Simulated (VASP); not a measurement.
# YCo5: cell size against the level of theory

How close do the usual functionals, with and without dispersion, come to the cell of YCo5? The levels: PBEsol, LDA, PBE, r2SCAN and PBEsol + D3(BJ). The start is a cell from a database of measured crystal structures.

Method: PBEsol, spin-polarised from a ferromagnetic start; plane waves and PAW (Y_sv, Co), in the first sound run; inputs show where later runs differ, in VASP 6.6.1.

The experiments to compare with:

For YCo5, CaCu5-type hexagonal (induction melted, annealed at 1050 C, 290 K), “Magnetic properties of YCo5 compound at high pressure” (2018, arxiv:1806.04650) gives, by neutron diffraction, Rietveld: lattice constant a (a at ambient pressure) 4.945 ± 0.003 Å; lattice constant c (c at ambient pressure) 3.968 ± 0.004 Å.

Most raw output is cut from this account.

**1. Starting point**

Before any relaxation, the start is as follows. The structure is hexagonal, space group P6/mmm (No. 191). Conventional cell: a = 4.914 Å, b = 4.914 Å, c = 3.982 Å, α = 90.00°, β = 90.00°, γ = 120.00°. Nearest to Y lie 18 Co at 2.84 to 3.16 Å. Nearest to Co lie 9 Co at 2.44 to 2.84 Å and 3 Y at 2.84 Å. Co has 8 Co at 2.44 to 2.46 Å and 4 Y at 3.16 Å nearest. Farther neighbours are not listed.

Coordinates:

```cif
data_structure
_symmetry_space_group_name_H-M 'P 1'
_symmetry_Int_Tables_number 1
_cell_length_a 4.9140
_cell_length_b 4.9140
_cell_length_c 3.9820
_cell_angle_alpha 90.000
_cell_angle_beta 90.000
_cell_angle_gamma 120.000
_cell_volume 83.27
loop_
_atom_site_label
_atom_site_type_symbol
_atom_site_fract_x
_atom_site_fract_y
_atom_site_fract_z
_atom_site_occupancy
Y1 Y 0.00000 0.00000 0.00000 1
Co2 Co 0.33333 0.66667 0.00000 1
Co3 Co 0.66667 0.33333 0.00000 1
Co4 Co 0.50000 0.00000 0.50000 1
Co5 Co 0.50000 0.50000 0.50000 1
Co6 Co 0.00000 0.50000 0.50000 1
```

**2. Relaxation with PBEsol**

Properties are meant for the cell that this level of theory prefers, so cell and atoms are relaxed first (ISIF = 3) until forces and stress are small; EDIFFG sets the threshold. PBEsol restores the gradient expansion of exchange and is tuned for the cells of solids.

File INCAR:

```
SYSTEM = YCo5
PREC = Accurate
ENCUT = 520
EDIFF = 1E-06
NELM = 100
ISMEAR = -1
SIGMA = 0.05
LREAL = .FALSE.
ALGO = Normal
GGA = PS
NBANDS = 43
ISPIN = 2
MAGMOM = 0 2 2 2 2 2
LASPH = .TRUE.
LMAXMIX = 4
LORBIT = 11
LWAVE = .FALSE.
LCHARG = .FALSE.
KPAR = 2
IBRION = 2
NSW = 60
ISIF = 3
EDIFFG = -0.01
```

File POSCAR:

```
YCo5
1.0
    4.9140000000      0.0000000000      0.0000000000
   -2.4570000000      4.2556488342      0.0000000000
    0.0000000000      0.0000000000      3.9820000000
Y Co
1 5
Direct
    0.0000000000      0.0000000000      0.0000000000
    0.3333333333      0.6666666667      0.0000000000
    0.6666666667      0.3333333333      0.0000000000
    0.5000000000      0.0000000000      0.5000000000
    0.5000000000      0.5000000000      0.5000000000
    0.0000000000      0.5000000000      0.5000000000
```

File KPOINTS:

```
Automatic mesh
0
Gamma
5 5 6
0 0 0
```

The projector-augmented-wave data sets are Y_sv and Co (PBE family, release 64).

Command:

```sh
> mpirun -np 2 vasp_std
```

The job ended after 6.4 min (2 MPI ranks of Intel Xeon 6975P-C (Granite Rapids), shared host; peak memory 0.66 GiB; 13 min of CPU time).

The magnetic state follows from one typed start and may not be the lowest. The k-mesh is coarse for a metal. The PAW data sets were made with PBE, which is usual practice but a small mismatch for other functionals. The run keeps the 24 symmetry operations of its start, so it cannot find a distortion of lower symmetry.

The steps of the relaxation:

```tsv
step	energy less that of the first step (eV)	largest force (eV/Å)	pressure (GPa)	volume (Å³)
1	0.0000	0.0000	-8.48	83.27
2	-0.0105	0.0000	10.07	74.73
3	-0.1316	0.0000	0.05	78.73
4	-0.1316	0.0000	-0.07	78.64
5	-0.1013	0.0000	4.84	76.67
6	-0.1315	0.0000	0.43	78.55
7	-0.1324	0.0000	-0.36	78.92
8	-0.1324	0.0000	-0.33	78.88
9	-0.1324	0.0000	-0.23	78.84
10	-0.1327	0.0000	0.04	78.75
```

```tsv
conventional cell, symmetrised	before	after	change
a (Å)	4.914	4.843	-1.5 %
b (Å)	4.914	4.843	-1.5 %
c (Å)	3.982	3.878	-2.6 %
volume (Å³/atom)	13.88	13.13	-5.4 %
```

Final coordinates:

```xyz
6
Lattice="4.8427 0.0000 0.0000 -2.4214 4.1939 0.0000 0.0000 0.0000 3.8775" Properties=species:S:1:pos:R:3 pbc="T T T"
Y     0.0000    0.0000    0.0000
Co    0.0000    2.7960    0.0000
Co    2.4214    1.3980    0.0000
Co    2.4214    0.0000    1.9388
Co    1.2107    2.0970    1.9388
Co   -1.2107    2.0970    1.9388
```

This step gave:

| Item | Value |
| --- | --- |
| electrons | 56 |
| bands | 43 |
| irreducible k-points | 20 |
| symmetry operations | 24 |
| free energy (TOTEN) | -46.11 eV |
| energy at zero smearing | -46.07 eV |
| Fermi energy | 8.256 eV |
| pressure | 0.03518 GPa |
| moment of the cell, from the last line of the log | 6.947 μB |
| metallic | yes |
| SCF cycles over all ionic steps | 112 |

Spin moment in the PAW sphere by atom:

```tsv
atom	spin moment in the PAW sphere (μB)
Y1	-0.29
Co2	1.46
Co3	1.46
Co4	1.48
Co5	1.48
Co6	1.48
```

It ends with forces that vanish by symmetry and a pressure of 0.04 GPa. The volume lies -5.4 % from that of the database's start, which holds the thermal and zero-point expansion of its experiment. The conventional cell has a = 4.843 and c = 3.878 Å. The largest moment is 1.48 μB.

**3. Relaxation with LDA**

This step: LDA, spin-polarised from a ferromagnetic start; plane waves and PAW (Y_sv, Co) (VASP 6.6.1).

LDA, the lowest rung, knows the local density alone.

Edit INCAR of step 2 so:

```diff
@@ -9,3 +9,3 @@
 ALGO = Normal
-GGA = PS
+GGA = CA
 NBANDS = 43
```

POSCAR is that of step 2.

KPOINTS is that of step 2.

Command:

```sh
> mpirun -np 2 vasp_std
```

It took 4.8 min on 2 MPI ranks; peak memory 0.54 GiB.

The PAW data sets were made with PBE, though LDA sets exist; this is a small mismatch. After so large a change of volume the plane waves of the start cell no longer fit, so the final stress carries a basis-set error.

Relaxation path:

```tsv
step	energy less that of the first step (eV)	largest force (eV/Å)	pressure (GPa)	volume (Å³)
1	0.0000	0.0000	-14.22	83.27
2	-0.1402	0.0000	15.45	69.29
3	-0.3706	0.0000	0.30	75.10
4	-0.3708	0.0000	-0.04	75.26
5	-0.3713	0.0000	0.00	75.28
6	-0.3714	0.0000	-0.02	75.29
7	-0.3714	0.0000	-0.10	75.31
8	-0.3714	0.0000	0.07	75.30
```

```tsv
conventional cell, symmetrised	before	after	change
a (Å)	4.914	4.771	-2.9 %
b (Å)	4.914	4.771	-2.9 %
c (Å)	3.982	3.820	-4.1 %
volume (Å³/atom)	13.88	12.55	-9.6 %
```

The relaxed structure:

```
Y Co
1.0
     4.77078    0.00000    0.00000
    -2.38539    4.13162    0.00000
     0.00000    0.00000    3.82006
Y Co
1 5
Direct
  0.00000 0.00000 0.00000
  0.33333 0.66667 0.00000
  0.66667 0.33333 0.00000
  0.50000 0.00000 0.50000
  0.50000 0.50000 0.50000
  0.00000 0.50000 0.50000
```

Numbers from this step:

- free energy (TOTEN): -48.44 eV
- energy at zero smearing: -48.39 eV
- Fermi energy: 8.469 eV
- pressure: 0.06539 GPa
- moment of the cell, from the last line of the log: 5.537 μB
- SCF cycles over all ionic steps: 105

Spin moment in the PAW sphere by atom:

```tsv
atom	spin moment in the PAW sphere (μB)
Y1	-0.19
Co2	1.19
Co3	1.19
Co4	1.12
Co5	1.12
Co6	1.12
```

It ends at 12.55 Å³/atom, -9.6 % from the start, with 0.07 GPa left. The conventional cell has a = 4.771 and c = 3.820 Å. The largest moment is 1.19 μB.

**4. Relaxation with PBE**

This step: PBE, spin-polarised from a ferromagnetic start; plane waves and PAW (Y_sv, Co) (VASP 6.6.1).

PBE, the usual starting point, adds the gradient of the density.

Edit INCAR of step 3 so:

```diff
@@ -9,3 +9,3 @@
 ALGO = Normal
-GGA = CA
+GGA = PE
 NBANDS = 43
```

POSCAR is that of step 3.

KPOINTS is that of step 3.

Command:

```sh
> mpirun -np 2 vasp_std
```

Wall time 4.4 min (2 MPI ranks); peak memory 0.66 GiB; 7.8 min of CPU time.

The steps of the relaxation:

```tsv
step	energy less that of the first step (eV)	largest force (eV/Å)	pressure (GPa)	volume (Å³)
1	0.0000	0.0000	-1.35	83.27
2	-0.0062	0.0000	1.18	81.87
3	-0.0073	0.0000	0.52	82.26
4	-0.0094	0.0000	0.13	82.48
5	-0.0095	0.0000	0.14	82.54
6	-0.0093	0.0000	-0.06	82.64
7	-0.0095	0.0000	0.01	82.57
```

```tsv
conventional cell, symmetrised	before	after	change
a (Å)	4.914	4.927	+0.3 %
b (Å)	4.914	4.927	+0.3 %
c (Å)	3.982	3.928	-1.4 %
volume (Å³/atom)	13.88	13.76	-0.8 %
```

Final coordinates:

```cif
data_structure
_symmetry_space_group_name_H-M 'P 1'
_symmetry_Int_Tables_number 1
_cell_length_a 4.9266
_cell_length_b 4.9266
_cell_length_c 3.9281
_cell_angle_alpha 90.000
_cell_angle_beta 90.000
_cell_angle_gamma 120.000
_cell_volume 82.57
loop_
_atom_site_label
_atom_site_type_symbol
_atom_site_fract_x
_atom_site_fract_y
_atom_site_fract_z
_atom_site_occupancy
Y1 Y 0.00000 0.00000 0.00000 1
Co2 Co 0.33333 0.66667 0.00000 1
Co3 Co 0.66667 0.33333 0.00000 1
Co4 Co 0.50000 0.00000 0.50000 1
Co5 Co 0.50000 0.50000 0.50000 1
Co6 Co 0.00000 0.50000 0.50000 1
```

It ends at 13.76 Å³/atom, -0.8 % from the start, with 0.01 GPa left. The conventional cell has a = 4.927 and c = 3.928 Å. The largest moment is 1.53 μB.

**5. Relaxation with r2SCAN**

This step: r2SCAN, spin-polarised from a ferromagnetic start; plane waves and PAW (Y_sv, Co) (VASP 6.6.1).

r2SCAN adds the kinetic-energy density, costs more than a GGA and is run with LASPH.

Edit INCAR of step 4 so:

```diff
@@ -9,3 +9,4 @@
 ALGO = Normal
-GGA = PE
+METAGGA = R2SCAN
+LASPH = .TRUE.
 NBANDS = 43
@@ -13,3 +14,2 @@
 MAGMOM = 0 2 2 2 2 2
-LASPH = .TRUE.
 LMAXMIX = 4
```

POSCAR is that of step 4.

KPOINTS is that of step 4.

Command:

```sh
> mpirun -np 2 vasp_std
```

Elapsed: 11 min, on 2 MPI ranks; peak memory 0.69 GiB.

SCAN-type functionals tend to overstate the moments of itinerant magnets.

Relaxation path:

```tsv
step	energy less that of the first step (eV)	largest force (eV/Å)	pressure (GPa)	volume (Å³)
1	0.0000	0.0000	-2.08	83.27
2	-0.0080	0.0000	2.08	81.12
3	-0.0123	0.0000	0.49	81.91
4	-0.0157	0.0000	0.20	82.08
5	-0.0168	0.0000	0.03	82.21
```

```tsv
conventional cell, symmetrised	before	after	change
a (Å)	4.914	4.927	+0.3 %
b (Å)	4.914	4.927	+0.3 %
c (Å)	3.982	3.911	-1.8 %
volume (Å³/atom)	13.88	13.70	-1.3 %
```

The relaxed structure:

```
Y Co
1.0
     4.92678    0.00000    0.00000
    -2.46339    4.26672    0.00000
     0.00000    0.00000    3.91105
Y Co
1 5
Direct
  0.00000 0.00000 0.00000
  0.33333 0.66667 0.00000
  0.66667 0.33333 0.00000
  0.50000 0.00000 0.50000
  0.50000 0.50000 0.50000
  0.00000 0.50000 0.50000
```

It ends at 13.70 Å³/atom, -1.3 % from the start, with 0.03 GPa left. The conventional cell has a = 4.927 and c = 3.911 Å. The largest moment is 1.76 μB.

**6. Relaxation with PBEsol + D3(BJ)**

This step: PBEsol with D3(BJ), spin-polarised from a ferromagnetic start; plane waves and PAW (Y_sv, Co) (VASP 6.6.1).

A dispersion term adds the long-range attraction that semilocal functionals lack. D3 with Becke-Johnson damping keeps a finite attraction at short range.

Edit INCAR of step 5 so:

```diff
@@ -9,4 +9,4 @@
 ALGO = Normal
-METAGGA = R2SCAN
-LASPH = .TRUE.
+GGA = PS
+IVDW = 12
 NBANDS = 43
@@ -14,2 +14,3 @@
 MAGMOM = 0 2 2 2 2 2
+LASPH = .TRUE.
 LMAXMIX = 4
```

POSCAR is that of step 5.

KPOINTS is that of step 5.

Command:

```sh
> mpirun -np 2 vasp_std
```

Run time: 7.3 min. Hardware: 2 MPI ranks; peak memory 0.68 GiB.

Dispersion corrections of this kind ignore metallic screening and tend to overbind metals.

It ends at 12.79 Å³/atom, -7.8 % from the start, with 0.07 GPa left. The conventional cell has a = 4.796 and c = 3.853 Å. The largest moment is 1.46 μB. Against plain PBEsol, the dispersion term moves a by -1.0 % and c by -0.6 %.

**7. The cells as a table**

This step: relaxed cells at several levels; plane waves and PAW (VASP 6.6.1).

Derived from the runs above.

Lengths are those of the conventional cell; cost is the wall time of each run, as given at its step, times its ranks, without the set-up around it. Results by level, by row:

```tsv
level	volume (Å³/atom)	change from the start (%)	a (Å)	c (Å)	largest site moment (μB)	cost (core minutes)
PBEsol	13.13	-5.4	4.843	3.878	1.484	12.7
LDA	12.55	-9.6	4.771	3.82	1.19	9.5
PBE	13.76	-0.8	4.927	3.928	1.533	8.74
r2SCAN	13.7	-1.3	4.927	3.911	1.76	22.7
PBEsol + D3(BJ)	12.79	-7.8	4.796	3.853	1.457	14.6
```

**8. Results**

```
volume, PBEsol          : 13.13 Å³/atom
volume, LDA             : 12.55 Å³/atom
volume, PBE             : 13.76 Å³/atom
volume, r2SCAN          : 13.70 Å³/atom
volume, PBEsol + D3(BJ) : 12.79 Å³/atom
```

**Reading.** For YCo5 the levels give volumes between 12.55 Å³/atom (LDA) and 13.76 Å³/atom (PBE), a spread of 9.7 %, while the cost of the finished runs spans a factor of 2.6. No level comes within 1 % of experiment on every length. Thermal and zero-point expansion, often some tenths of a per cent in length, bear on this order: with the measured lengths lowered by an assumed 0.4 % the nearest is still PBE. The costs hold the number of ionic steps as well as the price of the functional. SCAN-type functionals tend to overstate the moments of itinerant magnets. Adding D3(BJ) to PBEsol changes the volume by -2.6 % (a by -1.0 % and c by -0.6 %). Pairwise corrections of the D and TS kind ignore the screening in a metal, so they may overbind here. Within 0.02 Å all end in space group P6/mmm; the runs can't lower the symmetry of the start. The k-sampling is coarse for a metal, so the Fermi level, moments, pressures and the shape of the cell carry errors. Only the typed magnetic starts were tried, so the magnetic ground state may differ and with it the other results. The largest site moment differs between levels, from 1.19 μB (LDA) to 1.76 μB (r2SCAN); larger moments and larger volumes go together in magnets, so the two can't be judged apart. Each is a single relaxation on the plane waves of the start cell, so larger changes of volume carry a basis-set error that was not tested here.

Calculation against experiment:

| quantity | measured | PBEsol | LDA | PBE | r2SCAN | PBEsol + D3(BJ) |
| --- | --- | --- | --- | --- | --- | --- |
| lattice constant a (Å) | 4.945 | 4.843 (-2.1 %) | 4.771 (-3.5 %) | 4.927 (-0.4 %) | 4.927 (-0.4 %) | 4.796 (-3.0 %) |
| lattice constant c (Å) | 3.968 | 3.878 (-2.3 %) | 3.820 (-3.7 %) | 3.928 (-1.0 %) | 3.911 (-1.4 %) | 3.853 (-2.9 %) |

Measured values from arxiv:1806.04650 (2018).

Verdict: For the lattice constant a, of the levels listed nearest comes r2SCAN (-0.4 %) and farthest LDA (-3.5 %). For the lattice constant c, of the levels listed nearest comes PBE (-1.0 %) and farthest LDA (-3.7 %). The magnetic state of these runs (an ordered one) need not be that of the sample, so the match is not graded. For lattice constants the calculation has a static lattice, without zero-point motion or thermal expansion (measured at up to 290 K).

[Lines on the potential files, build, host, timing and source positions are cut from VASP's logs without a mark.]

[Logs are printed without paths, hosts, clocks, repeated set-up lines and the standing remarks that a program may print on its own settings, such as how far it seeks lower states.]

[Hosts, paths, dates, database ids (printed as entryN), source tags and the programs' standing remarks are cut or masked in the printed files.]

[A measured line is paired with the nearest computed mode of its activity, which favours agreement.]

[In band tables of VASP the shares of atoms and orbitals are scaled to a sum of 1 inside the atoms' spheres.]
